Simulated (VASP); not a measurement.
# Si: relaxation of the cell

Si, Fd-3m (no. 227), 2 atoms in the cell. R2SCAN; PAW potentials Si (PBE set).

## Input

INCAR.step1:
```
SYSTEM = Si
PREC = Accurate
ENCUT = 440
EDIFF = 1E-8
ISMEAR = 0
SIGMA = 0.02
LREAL = .False.
LASPH = .True.
ALGO = Normal
NELM = 120
LWAVE = .False.
LCHARG = .False.
METAGGA = R2SCAN
LMIXTAU = .True.
IBRION = 2
ISIF = 3
NSW = 60
EDIFFG = -0.005
KPAR = 8
```

INCAR.step2, as INCAR.step1 but for:
```
- IBRION = 2
- EDIFFG = -0.005
+ IBRION = 1
+ EDIFFG = -0.001
```

KPOINTS:
```
k-points
0
Gamma
  10 10 10
```

POSCAR.step1:
```
Si
1.0
    0.0000000000      2.7218511865      2.7218511865
    2.7218511865      0.0000000000      2.7218511865
    2.7218511865      2.7218511865      0.0000000000
Si
2
Direct
    0.5000000000      0.5000000000      0.5000000000
    0.7500000000      0.7500000000      0.7500000000
```

Commands (each step's output is kept before the next begins):
```
cat potpaw_PBE.64/Si/POTCAR > POTCAR
cp INCAR.step1 INCAR
cp POSCAR.step1 POSCAR
mpirun -np 8 vasp_std > vasp.out
cp CONTCAR POSCAR
cp INCAR.step2 INCAR
mpirun -np 8 vasp_std > vasp.out
```

## Result

- Volume (A^3): 40.241
- Pressure left (GPa): 0.01
- Ionic steps: 4
- SCF steps in all: 60

Ionic steps (each pass sets up its plane waves anew for its first cell):

| Pass | Step | Energy (eV) | Volume (A^3/atom) | Pressure (GPa) | SCF steps |
|---|---|---|---|---|---|
| 1 | 1 | -17.55051 | 20.1648 | -0.21 | 24 |
| 1 | 2 | -17.55053 | 20.0881 | 0.16 | 9 |
| 1 | 3 | -17.55057 | 20.1204 | 0.01 | 10 |
| 2 | 4 | -17.55056 | 20.1204 | 0.01 | 17 |

The volume after each pass is 20.1204, 20.1204 A^3/atom.

VASP 6.6.1 took 26 s on 8 cores (Intel Xeon 6975P-C (Granite Rapids)), a shared host.
